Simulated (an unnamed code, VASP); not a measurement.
# Al26Si56O55 (amorphous Al2O3 against Si(100), 6.1 A) in two plane-wave programs

Wanted: the spread between two codes on one cell, functional and k mesh. Of the first pair: The structure shown is the start of the unnamed-code relaxation below; VASP solves that cell, so the two are compared at the walk's first step.

Main program and level: unnamed code; plane waves, with VASP 6.6.1 beside it; PBE.

## Step 1: The structure

The cell holds 137 atoms: 56 Si, 26 Al and 55 O. Its edges and angles: a = 10.900 Å, b = 10.900 Å, c = 17.072 Å, α = 90.0°, β = 90.0°, γ = 90.0°. It derives from Si (7 planes of diamond Si(100)). A slab of 7 planes of diamond Si(100) (starting lattice constant a = 5.45 A), 10.90 x 10.90 A in plane. 81 atoms (26 Al, 55 O) packed at random between the slab and its periodic image at 3.05 g/cm^3 (a layer of 7.2 A) and pushed apart as soft spheres. Langevin MD at fixed cell with the MACE-MP-0b2 small potential (Batatia et al., arXiv:2401.00096), steps of 1.5 fs: 0.63 ps at 3000 K with the crystal held, 3000 to 800 K in 1.8 ps with the crystal held, 800 to 300 K in 0.9 ps with its inner planes held; soft walls kept the melt out of the crystal while it was held. Then all atoms and the cell's height relaxed. The structure's axis is c.

## Step 2: unnamed code: relaxation, PBE

The unnamed code runs on its default PAW (the set named soft_2) files.

The two programs are compared at the cell with which this relaxation starts, whose forces are those of its first step.

Input file input.yaml:

```yaml
crystal:
  lattice:
    - [10.9, 0.0, 0.0]
    - [0.0, 10.9, 0.0]
    - [0.0, 0.0, 17.07197]
  atoms:
    - { symbol: Si, position: [0.99669, 0.99934, 0.2973] }
    - { symbol: Si, position: [0.12497, 0.10018, 0.97299] }
    - { symbol: Si, position: [0.99809, 0.25433, 0.13421] }
    - { symbol: Si, position: [0.12278, 0.37434, 0.21414] }
    - { symbol: Si, position: [0.2527, 0.9921, 0.14432] }
    - { symbol: Si, position: [0.38241, 0.12011, 0.21193] }
    - { symbol: Si, position: [0.25119, 0.24537, 0.28824] }
    - { symbol: Si, position: [0.33456, 0.30496, 0.03235] }
    - { symbol: Si, position: [0.12629, 0.12789, 0.37227] }
    - { symbol: Si, position: [0.00034, 0.2542, 0.45533] }
    - { symbol: Si, position: [0.07477, 0.40197, 0.56579] }
    - { symbol: Si, position: [0.25165, 0.99557, 0.4501] }
    - { symbol: Si, position: [0.38651, 0.11533, 0.52634] }
    - { symbol: Si, position: [0.37233, 0.37131, 0.36548] }
    - { symbol: Si, position: [0.99437, 0.50069, 0.29459] }
    - { symbol: Si, position: [0.09806, 0.58378, 0.03686] }
    - { symbol: Si, position: [0.0092, 0.75255, 0.14243] }
    - { symbol: Si, position: [0.12803, 0.87344, 0.22317] }
    - { symbol: Si, position: [0.24767, 0.48561, 0.12311] }
    - { symbol: Si, position: [0.37094, 0.61703, 0.20443] }
    - { symbol: Si, position: [0.25194, 0.73995, 0.29211] }
    - { symbol: Si, position: [0.364, 0.87842, 0.05473] }
    - { symbol: Si, position: [0.11866, 0.62807, 0.37401] }
    - { symbol: Si, position: [0.99241, 0.7477, 0.4656] }
    - { symbol: Si, position: [0.10878, 0.91187, 0.5476] }
    - { symbol: Si, position: [0.24614, 0.49456, 0.44298] }
    - { symbol: Si, position: [0.3872, 0.60207, 0.51827] }
    - { symbol: Si, position: [0.37457, 0.86892, 0.36836] }
    - { symbol: Si, position: [0.50376, 0.99362, 0.29035] }
    - { symbol: Si, position: [0.6533, 0.13311, 0.03483] }
[... 101 atom lines left out ...]
    - { symbol: O, position: [0.66391, 0.77372, 0.73552] }
    - { symbol: O, position: [0.12948, 0.60449, 0.7485] }
    - { symbol: O, position: [0.93832, 0.47221, 0.57495] }
    - { symbol: O, position: [0.19662, 0.87593, 0.62422] }
    - { symbol: O, position: [0.89395, 0.1804, 0.71411] }
    - { symbol: O, position: [0.76417, 0.2758, 0.85773] }
kpoints:
  mp_grid: { grid: [1, 1, 1] }
hamiltonian:
  xc: pbe
scf:
  occupations: { method: fermi_dirac, width: 0.025 }
output:
  forces: true
relax:
  f_tol: 0.08
  max_steps: 90
  cell: { fix: [a, b, alpha, beta, gamma] }
```

Started as:

```sh
> dft run input.yaml --threads 4 --pin off --max-ram 8192MiB --backend cpu --events-out ev --progress --plain --runs-dir out
```

Numbers of over 12 decimals in the logs are rounded to 6 here.

Output:

```text
Engine: dft, aarch64-unknown-linux-gnu
Pseudopotentials: kind: paw
Pseudopotential: Si, paw, valence charge 4, recommended cutoff 420 eV (normal), Si.paw
Pseudopotential: Al, paw, valence charge 3, recommended cutoff 420 eV (normal), Al.paw
Pseudopotential: O, paw, valence charge 6, recommended cutoff 420 eV (normal), O.paw
Functional definition: PBE
  parameter kappa = 0.804
  parameter beta = 0.066725
  exchange = pbe_x(kappa = kappa, mu = beta*pi^2/3)
  correlation = pbe_c(beta = beta)
Crystal: 137 atoms, lattice volume = 2028.321 Å³
Basis set: ecut = 420 eV, 39657 PW (Γ), exchange–correlation on 150×150×240 points (8 copies of the dense FFT grid, shifted against one another)
Bands: 453, of which v1, the nominal top of the filled ones, is band 316 counted from 1 (315 counted from 0)
Symmetry: 1 space group operations
Space group: P1 (ITA 1), of the structure as read, at distance tolerance 1.3e-4 Å
k-points: 1
Non-local potential: Si, projectors of the file, l = 0: 2, l = 1: 2, l = 2: 2
Non-local potential: Al, projectors of the file, l = 0: 2, l = 1: 2, l = 2: 1
Non-local potential: O, projectors of the file, l = 0: 2, l = 1: 2, l = 2: 1
PAW form: soft (Blöchl's): semilocal exchange-correlation on the pseudo side does not see the compensation charge
PAW one-centre angular grid: Si, 110 points (default); XC on 64 Gauss nodes
PAW one-centre angular grid: Al, 110 points (default); XC on 64 Gauss nodes
PAW one-centre angular grid: O, 110 points (default); XC on 64 Gauss nodes
Initial density: superposition of atomic densities (neutral atoms: chi_scale 0, normalization atom), corrected by the library's trained network
Initial wavefunctions: pseudopotential atomic-orbital guess
Functional: x = pbe(κ = 0.804, μ = 0.219515), c = pbe(β = 0.066725)
SCF iter   1: F=—  HF=-80876.617938 eV  |F-HF|=—  |Δ(HF+E_count)|=         —  Δρ=5.21e-3  dr2=3.79e0  ethr=1.77e-3  ⟨swp⟩=6.0  Hψ=2054  notcnv=0  defer=85
preconditioner: auto → LDOS  [insulator: Δε(μ)=0.202 eV  Ē_g=9.593 eV  σ=0.025 eV  W_gap=0.97  n_scr=376 (ndim 8)  ℏωp=18.9 eV  f_vac=0.012  D(μ)=2.76/eV (n_scr^D=2)  ε∞_Penn≈4.9  β→1.0]
SCF iter   2: F=—  HF=-80879.316022 eV  |F-HF|=—  |Δ(HF+E_count)|=    2.70e0  Δρ=1.28e-2  dr2=4.47e1  ethr=5.99e-4  ⟨swp⟩=4.0  Hψ=805  notcnv=0  defer=128  recentre
SCF iter   3: F=—  HF=-80876.392148 eV  |F-HF|=—  |Δ(HF+E_count)|=    2.92e0  Δρ=2.54e-3  dr2=6.46e-1  ethr=5.99e-4  ⟨swp⟩=2.0  Hψ=1043  notcnv=0  defer=106
SCF iter   4: F=—  HF=-80876.363367 eV  |F-HF|=—  |Δ(HF+E_count)|=   2.88e-2  Δρ=2.10e-3  dr2=5.33e-1  ethr=1.02e-4  ⟨swp⟩=2.0  Hψ=370  notcnv=0  defer=121
SCF iter   5: F=—  HF=-80876.358251 eV  |F-HF|=—  |Δ(HF+E_count)|=   5.12e-3  Δρ=1.39e-3  dr2=7.59e-2  ethr=8.43e-5  ⟨swp⟩=2.0  Hψ=344  notcnv=0  defer=121
SCF iter   6: F=—  HF=-80876.351386 eV  |F-HF|=—  |Δ(HF+E_count)|=   6.87e-3  Δρ=9.50e-4  dr2=1.22e-1  ethr=1.20e-5  ⟨swp⟩=2.0  Hψ=496  notcnv=0  defer=121
SCF iter   7: F=—  HF=-80876.347263 eV  |F-HF|=—  |Δ(HF+E_count)|=   4.12e-3  Δρ=4.81e-4  dr2=1.95e-2  ethr=1.20e-5  ⟨swp⟩=1.0  Hψ=332  notcnv=0  defer=121
SCF iter   8: F=—  HF=-80876.345986 eV  |F-HF|=—  |Δ(HF+E_count)|=   1.28e-3  Δρ=3.45e-4  dr2=1.06e-2  ethr=3.08e-6  ⟨swp⟩=2.0  Hψ=338  notcnv=0  defer=121
SCF iter   9: F=—  HF=-80876.345465 eV  |F-HF|=—  |Δ(HF+E_count)|=   5.21e-4  Δρ=2.02e-4  dr2=1.84e-3  ethr=1.67e-6  ⟨swp⟩=1.0  Hψ=521  notcnv=0  defer=121
SCF iter  10: F=—  HF=-80876.345264 eV  |F-HF|=—  |Δ(HF+E_count)|=   2.01e-4  Δρ=1.38e-4  dr2=8.99e-4  ethr=2.92e-7  ⟨swp⟩=2.0  Hψ=470  notcnv=0  defer=121
SCF iter  11: F=—  HF=-80876.345197 eV  |F-HF|=—  |Δ(HF+E_count)|=   6.75e-5  Δρ=8.90e-5  dr2=3.00e-4  ethr=1.42e-7  ⟨swp⟩=2.0  Hψ=436  notcnv=0  defer=121
SCF iter  12: F=—  HF=-80876.345158 eV  |F-HF|=—  |Δ(HF+E_count)|=   3.85e-5  Δρ=5.98e-5  dr2=1.52e-4  ethr=4.74e-8  ⟨swp⟩=2.0  Hψ=493  notcnv=0  defer=121
SCF iter  13: F=—  HF=-80876.345139 eV  |F-HF|=—  |Δ(HF+E_count)|=   1.92e-5  Δρ=3.84e-5  dr2=6.98e-5  ethr=2.40e-8  ⟨swp⟩=2.0  Hψ=493  notcnv=0  defer=121
SCF iter  14: F=—  HF=-80876.343729 eV  |F-HF|=—  |Δ(HF+E_count)|=   1.41e-3  Δρ=2.84e-5  dr2=3.35e-5  ethr=1.10e-8  ⟨swp⟩=2.0  Hψ=641  notcnv=0  defer=121
SCF iter  15: F=—  HF=-80876.343724 eV  |F-HF|=—  |Δ(HF+E_count)|=   4.55e-6  Δρ=1.44e-5  dr2=1.07e-5  ethr=5.29e-9  ⟨swp⟩=2.0  Hψ=608  notcnv=0  defer=121
SCF iter  16: F=—  HF=-80876.343723 eV  |F-HF|=—  |Δ(HF+E_count)|=   7.33e-7  Δρ=1.07e-5  dr2=5.43e-6  ethr=1.69e-9  ⟨swp⟩=2.0  Hψ=596  notcnv=0  defer=121
SCF iter  17: F=—  HF=-80876.343723 eV  |F-HF|=—  |Δ(HF+E_count)|=   2.57e-7  Δρ=8.69e-6  dr2=3.21e-6  ethr=8.59e-10  ⟨swp⟩=2.0  Hψ=596  notcnv=0  defer=121
SCF iter  18: F=—  HF=-80876.343723 eV  |F-HF|=—  |Δ(HF+E_count)|=   3.29e-7  Δρ=5.46e-6  dr2=1.25e-6  ethr=5.07e-10  ⟨swp⟩=2.0  Hψ=596  notcnv=0  defer=121
[...]
- { symbol: Si, position: [0.495736, 0.226810, 0.118051] }
    - { symbol: Si, position: [0.604957, 0.358222, 0.206624] }
    - { symbol: Si, position: [0.746713, 0.977631, 0.116795] }
    - { symbol: Si, position: [0.862975, 0.096908, 0.208522] }
    - { symbol: Si, position: [0.737732, 0.231092, 0.281806] }
    - { symbol: Si, position: [0.887397, 0.360481, 0.067190] }
    - { symbol: Si, position: [0.610739, 0.106933, 0.359360] }
    - { symbol: Si, position: [0.488499, 0.234827, 0.437953] }
    - { symbol: Si, position: [0.592459, 0.356243, 0.527356] }
    - { symbol: Si, position: [0.739302, -0.00140425, 0.444615] }
    - { symbol: Si, position: [0.873498, 0.148323, 0.495270] }
    - { symbol: Si, position: [0.871943, 0.342935, 0.365830] }
    - { symbol: Si, position: [0.484007, 0.482443, 0.290465] }
    - { symbol: Si, position: [0.612672, 0.609377, 0.046239] }
    - { symbol: Si, position: [0.472566, 0.737132, 0.121974] }
    - { symbol: Si, position: [0.621021, 0.846987, 0.199478] }
    - { symbol: Si, position: [0.735693, 0.484433, 0.133227] }
    - { symbol: Si, position: [0.881407, 0.613340, 0.200768] }
    - { symbol: Si, position: [0.753643, 0.728559, 0.284549] }
    - { symbol: Si, position: [0.915712, 0.901177, 0.041750] }
    - { symbol: Si, position: [0.634288, 0.592611, 0.361150] }
    - { symbol: Si, position: [0.538456, 0.731060, 0.445634] }
    - { symbol: Si, position: [0.651248, 0.867454, 0.539730] }
    - { symbol: Si, position: [0.746322, 0.462288, 0.448998] }
    - { symbol: Si, position: [0.857854, 0.582803, 0.538248] }
    - { symbol: Si, position: [0.862409, 0.850743, 0.379969] }
    - { symbol: Al, position: [0.919522, 0.928610, 0.849623] }
    - { symbol: Al, position: [0.393767, 0.934007, 0.647503] }
    - { symbol: Al, position: [0.740615, 0.549774, 0.710673] }
    - { symbol: Al, position: [0.497517, 0.172614, 0.677577] }
    - { symbol: Al, position: [0.231266, 0.247395, 0.667183] }
    - { symbol: Al, position: [0.279978, 0.062052, 0.806020] }
    - { symbol: Al, position: [0.073185, 0.373229, 0.897840] }
    - { symbol: Al, position: [0.154198, 0.753775, 0.941596] }
    - { symbol: Al, position: [0.380617, 0.779241, 0.833583] }
    - { symbol: Al, position: [0.864887, 0.210732, 0.932425] }
    - { symbol: Al, position: [0.963382, 0.349516, 0.716984] }
    - { symbol: Al, position: [0.471702, 0.034443, 0.909540] }
    - { symbol: Al, position: [0.443388, 0.453244, 0.725249] }
    - { symbol: Al, position: [0.836558, 0.735901, 0.953251] }
    - { symbol: Al, position: [0.365988, 0.323839, 0.887597] }
    - { symbol: Al, position: [0.641928, 0.829540, 0.828978] }
    - { symbol: Al, position: [0.565854, 0.550738, 0.872378] }
    - { symbol: Al, position: [0.225233, 0.543356, 0.818023] }
    - { symbol: Al, position: [0.273575, 0.686145, 0.662549] }
    - { symbol: Al, position: [0.688005, 0.129077, 0.841370] }
    - { symbol: Al, position: [0.530709, 0.715859, 0.671462] }
    - { symbol: Al, position: [0.752341, 0.244507, 0.667054] }
    - { symbol: Al, position: [0.814996, 0.811092, 0.690320] }
    - { symbol: Al, position: [1.011635, 0.059207, 0.691738] }
    - { symbol: Al, position: [0.966018, 0.664603, 0.817569] }
    - { symbol: Al, position: [0.823348, 0.438995, 0.873312] }
    - { symbol: O, position: [0.269978, 0.678484, 0.877207] }
    - { symbol: O, position: [0.843662, 0.067698, 0.876235] }
    - { symbol: O, position: [0.382954, 0.165522, 0.862235] }
    - { symbol: O, position: [0.966763, 0.396279, 0.818344] }
    - { symbol: O, position: [0.490709, 0.464770, 0.546592] }
    - { symbol: O, position: [0.559761, 0.521825, 0.974021] }
    - { symbol: O, position: [0.029381, 0.801180, 0.874664] }
    - { symbol: O, position: [0.528500, 0.715453, 0.857888] }
    - { symbol: O, position: [0.230824, 0.168696, 0.010018] }
    - { symbol: O, position: [0.017357, 0.010854, 0.00492117] }
    - { symbol: O, position: [0.785913, 0.208071, 0.027338] }
    - { symbol: O, position: [0.147519, 0.618463, 0.616564] }
    - { symbol: O, position: [0.597672, 0.981780, 0.842690] }
    - { symbol: O, position: [0.601304, 0.136775, 0.944141] }
    - { symbol: O, position: [0.385604, 0.301532, 0.697984] }
    - { symbol: O, position: [0.390444, 0.051928, 0.721688] }
    - { symbol: O, position: [0.161117, 0.126317, 0.727207] }
    - { symbol: O, position: [0.798986, 0.194270, 0.571465] }
    - { symbol: O, position: [0.317446, 0.555540, 0.730885] }
    - { symbol: O, position: [0.361719, 0.932360, 0.855319] }
    - { symbol: O, position: [0.865896, 0.670279, 0.734609] }
    - { symbol: O, position: [0.405687, 0.659376, 0.602126] }
    - { symbol: O, position: [0.808538, 0.397939, 0.695186] }
    - { symbol: O, position: [0.462037, 0.434898, 0.833567] }
[...]
- { symbol: O, position: [0.894838, 0.378671, 0.964876] }
    - { symbol: O, position: [0.093858, 0.685444, 1.041723] }
    - { symbol: O, position: [0.658867, 0.787970, 0.728244] }
    - { symbol: O, position: [0.093912, 0.600562, 0.779021] }
    - { symbol: O, position: [0.962348, 0.481836, 0.573205] }
    - { symbol: O, position: [0.242885, 0.852590, 0.619913] }
    - { symbol: O, position: [0.917881, 0.192597, 0.703688] }
    - { symbol: O, position: [0.758258, 0.280224, 0.863231] }
```

It took 15 min on 4 threads of Arm Neoverse V1, shared host; peak memory 2.8 GiB.

In the SCF lines HF is the Harris–Foulkes energy and dr2 the Hartree energy of the density residual, in eV; the loop may stop once dr2 is under the threshold and the program's other checks hold. Hψ counts applications of the Hamiltonian.

## Step 3: VASP: single point, PBE, start cell, pair 1

The same cell, functional, mesh and smearing now go to VASP, with its own data sets.

Lines of VASP's logs that name or quote its potential files are left out.

Input file INCAR:

```
SYSTEM = Al26Si56O55
PREC = Accurate
ENCUT = 520
EDIFF = 1E-06
NELM = 120
ISMEAR = -1
SIGMA = 0.025
LREAL = Auto
ALGO = Normal
GGA = PE
NBANDS = 411
LORBIT = 11
LWAVE = .FALSE.
LCHARG = .FALSE.
ISIF = 2
LASPH = .TRUE.
GGA_COMPAT = .FALSE.
EFERMI = MIDGAP
```

Input file POSCAR:

```
Al26Si56O55
1.0
   10.9000000000      0.0000000000      0.0000000000
    0.0000000000     10.9000000000      0.0000000000
    0.0000000000      0.0000000000     17.0719700000
Si Al O
56 26 55
Direct
    0.9966880734      0.9993394495      0.2973001944
    0.1249724771      0.1001834862      0.9729925720
    0.9980917431      0.2543302752      0.1342082958
    0.1227798165      0.3743394495      0.2141404888
    0.2526972477      0.9921009174      0.1443184354
    0.3824128440      0.1201100917      0.2119321906
    0.2511926606      0.2453669725      0.2882385571
    0.3345596330      0.3049633028      0.0323512752
    0.1262935780      0.1278899083      0.3722710384
    0.0003394495      0.2542018349      0.4553311656
    0.0747706422      0.4019724771      0.5657929343
    0.2516513761      0.9955688073      0.4501003692
    0.3865137615      0.1153302752      0.5263423026
    0.3723302752      0.3713119266      0.3654821324
    0.9943669725      0.5006880734      0.2945881465
    0.0980642202      0.5837798165      0.0368615924
    0.0092018349      0.7525504587      0.1424323028
    0.1280275229      0.8734403670      0.2231728383
    0.2476697248      0.4856055046      0.1231082295
    0.3709357798      0.6170275229      0.2044286629
    0.2519357798      0.7399541284      0.2921104009
    0.3640000000      0.8784220183      0.0547271346
    0.1186605505      0.6280733945      0.3740107322
    0.9924128440      0.7476972477      0.4655994592
    0.1087798165      0.9118715596      0.5475993690
    0.2461376147      0.4945596330      0.4429775826
    0.3872018349      0.6020733945      0.5182705921
    0.3745688073      0.8689174312      0.3683581918
    0.5037614679      0.9936238532      0.2903472769
    0.6533027523      0.1331100917      0.0348290209
[... 101 atom lines left out ...]
    0.6639082569      0.7737155963      0.7355214425
    0.1294770642      0.6044862385      0.7485017839
    0.9383211009      0.4722110092      0.5749482924
    0.1966238532      0.8759266055      0.6242220435
    0.8939541284      0.1804036697      0.7141120796
    0.7641743119      0.2757981651      0.8577276085
```

Input file KPOINTS:

```
Automatic mesh
0
Gamma
1 1 1
0 0 0
```

PAW data sets: Si, Al and O (PBE family, release 64).

Started as:

```sh
> export OMP_NUM_THREADS=3
> mpirun -np 1 vasp_gam
```

Output:

```text
[banner, memory and clock lines left out]
running    1 mpi-ranks, on    1 nodes
[...]
Offloading initialized ...    1 GPUs detected
[...]
LDA part: xc-table for (Slater+PW92), standard interpolation
 POSCAR, INCAR and KPOINTS ok, starting setup
[...]
entering main loop
       N       E                     dE             d eps       ncg     rms          rms(c)
DAV:   1     0.474119484981E+04    0.47412E+04   -0.33299E+05   830   0.145E+03
DAV:   2    -0.450166988346E+03   -0.51914E+04   -0.49469E+04   993   0.311E+02
DAV:   3    -0.986084177175E+03   -0.53592E+03   -0.52999E+03   980   0.102E+02
DAV:   4    -0.998564657200E+03   -0.12480E+02   -0.12408E+02   972   0.169E+01
[...]
DAV:  21    -0.898856453165E+03    0.52561E-05   -0.69629E-05  1068   0.164E-02    0.159E-02
DAV:  22    -0.898856452557E+03    0.60752E-06   -0.35679E-05   956   0.101E-02    0.721E-03
DAV:  23    -0.898856453414E+03   -0.85666E-06   -0.75713E-06   876   0.430E-03
   1 F= -.89885645E+03 E0= -.89882396E+03  d E =-.649832E-01
```

OUTCAR, selected parts (step 3):

```text
  FREE ENERGIE OF THE ION-ELECTRON SYSTEM (eV)
  ---------------------------------------------------
  free  energy   TOTEN  =      -898.8564534138 eV

  energy  without entropy=     -898.7914702120  energy(sigma->0) =     -898.82396181
```

The run ends at a pressure of -1.48 GPa, with forces up to 1.1 eV/Å.

(Continued in part 2 of 2.)

[Lines on the potential files, build, host, timing and source positions are cut from VASP's logs without a mark.]

[Logs are printed without paths, hosts, clocks, repeated set-up lines and the standing remarks that a program may print on its own settings, such as how far it seeks lower states.]

[Hosts, paths, dates, database ids (printed as entryN), source tags and the programs' standing remarks are cut or masked in the printed files.]

[VASP runs that did not converge can be left out without a line of their own.]
